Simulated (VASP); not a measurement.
A run of VASP 6.6.1 is set up as follows.

Contents of INCAR:

```
PREC = Accurate
ENCUT = 520
EDIFF = 1E-6
ISMEAR = 1
SIGMA = 0.1
LREAL = False
LASPH = True
NELM = 80
ALGO = Fast
ISIF = 2
LWAVE = False
LCHARG = False
MAGMOM = 0 0 0 0 0 0 0 0 0 0 0 0 0 0 0 0 0 0
LORBIT = 11
LSORBIT = True
GGA_COMPAT = False
GGA = PS
KPAR = 4
```

Contents of KPOINTS:

```
Automatic mesh
0
Gamma
  9 9 5
```

File POSCAR:

```
BaSn5                                   
1.0
    5.3456355552     -0.0000000000      0.0000000000
   -2.6728177776      4.6294561902     -0.0000000000
   -0.0000000000     -0.0000000000      7.0638310708
  Ba              Sn            
     1     5
Direct
     1.0000000000000000    0.0000000000000000    0.5000000000000000
     0.6666666699999979    0.3333333300000021    0.7908926218193663
     1.0000000000000000    1.0000000000000000    1.0000000000000000
     0.6666666699999979    0.3333333300000021    0.2091073781806337
     0.3333333300000021    0.6666666699999979    0.2091073781806337
     0.3333333300000021    0.6666666699999979    0.7908926218193663
```

KPOINTS_OPT

```
explicit points
168
Reciprocal
 0.0000000000  0.0000000000  0.0000000000 1
 0.0555555556  0.0000000000  0.0000000000 1
 0.1111111111  0.0000000000  0.0000000000 1
 0.1666666667  0.0000000000  0.0000000000 1
 0.2222222222  0.0000000000  0.0000000000 1
 0.2777777778  0.0000000000  0.0000000000 1
[... 160 lines left out ...]
 0.5000000000  0.0000000000  0.0407368200 1
 0.5000000000  0.0000000000 -0.0407368200 1
```

Potentials or basis: VASP PAW PBE potentials, release 64 (Ba_sv, Sn_d).

Command:

```bash
$ cat potpaw_PBE.64/Ba_sv/POTCAR potpaw_PBE.64/Sn_d/POTCAR > POTCAR
$ mpirun -np 4 vasp_ncl > vasp.out
```

**Question.** Estimate the largest force.

**Answer.** 0.003 eV/Å.

**Question.** Estimate the pressure.

**Answer.** 0.0 GPa.

Forces in eV/Å, atoms in the order of the input:
```
Ba   0.000  0.000  0.000
Sn   0.000  0.000 -0.003
Sn   0.000  0.000  0.000
Sn   0.000  0.000  0.003
Sn   0.000  0.000  0.003
Sn   0.000  0.000 -0.003
```

Caveat: the PAW data sets were made with another functional, which shifts forces and pressure a little.

Cost: the PBEsol band structure with spin-orbit coupling behind this (6 atoms in its input) needed 23 min of wall time on 4 MPI ranks of Intel Xeon 6975P-C (Granite Rapids). The host was shared with other jobs.
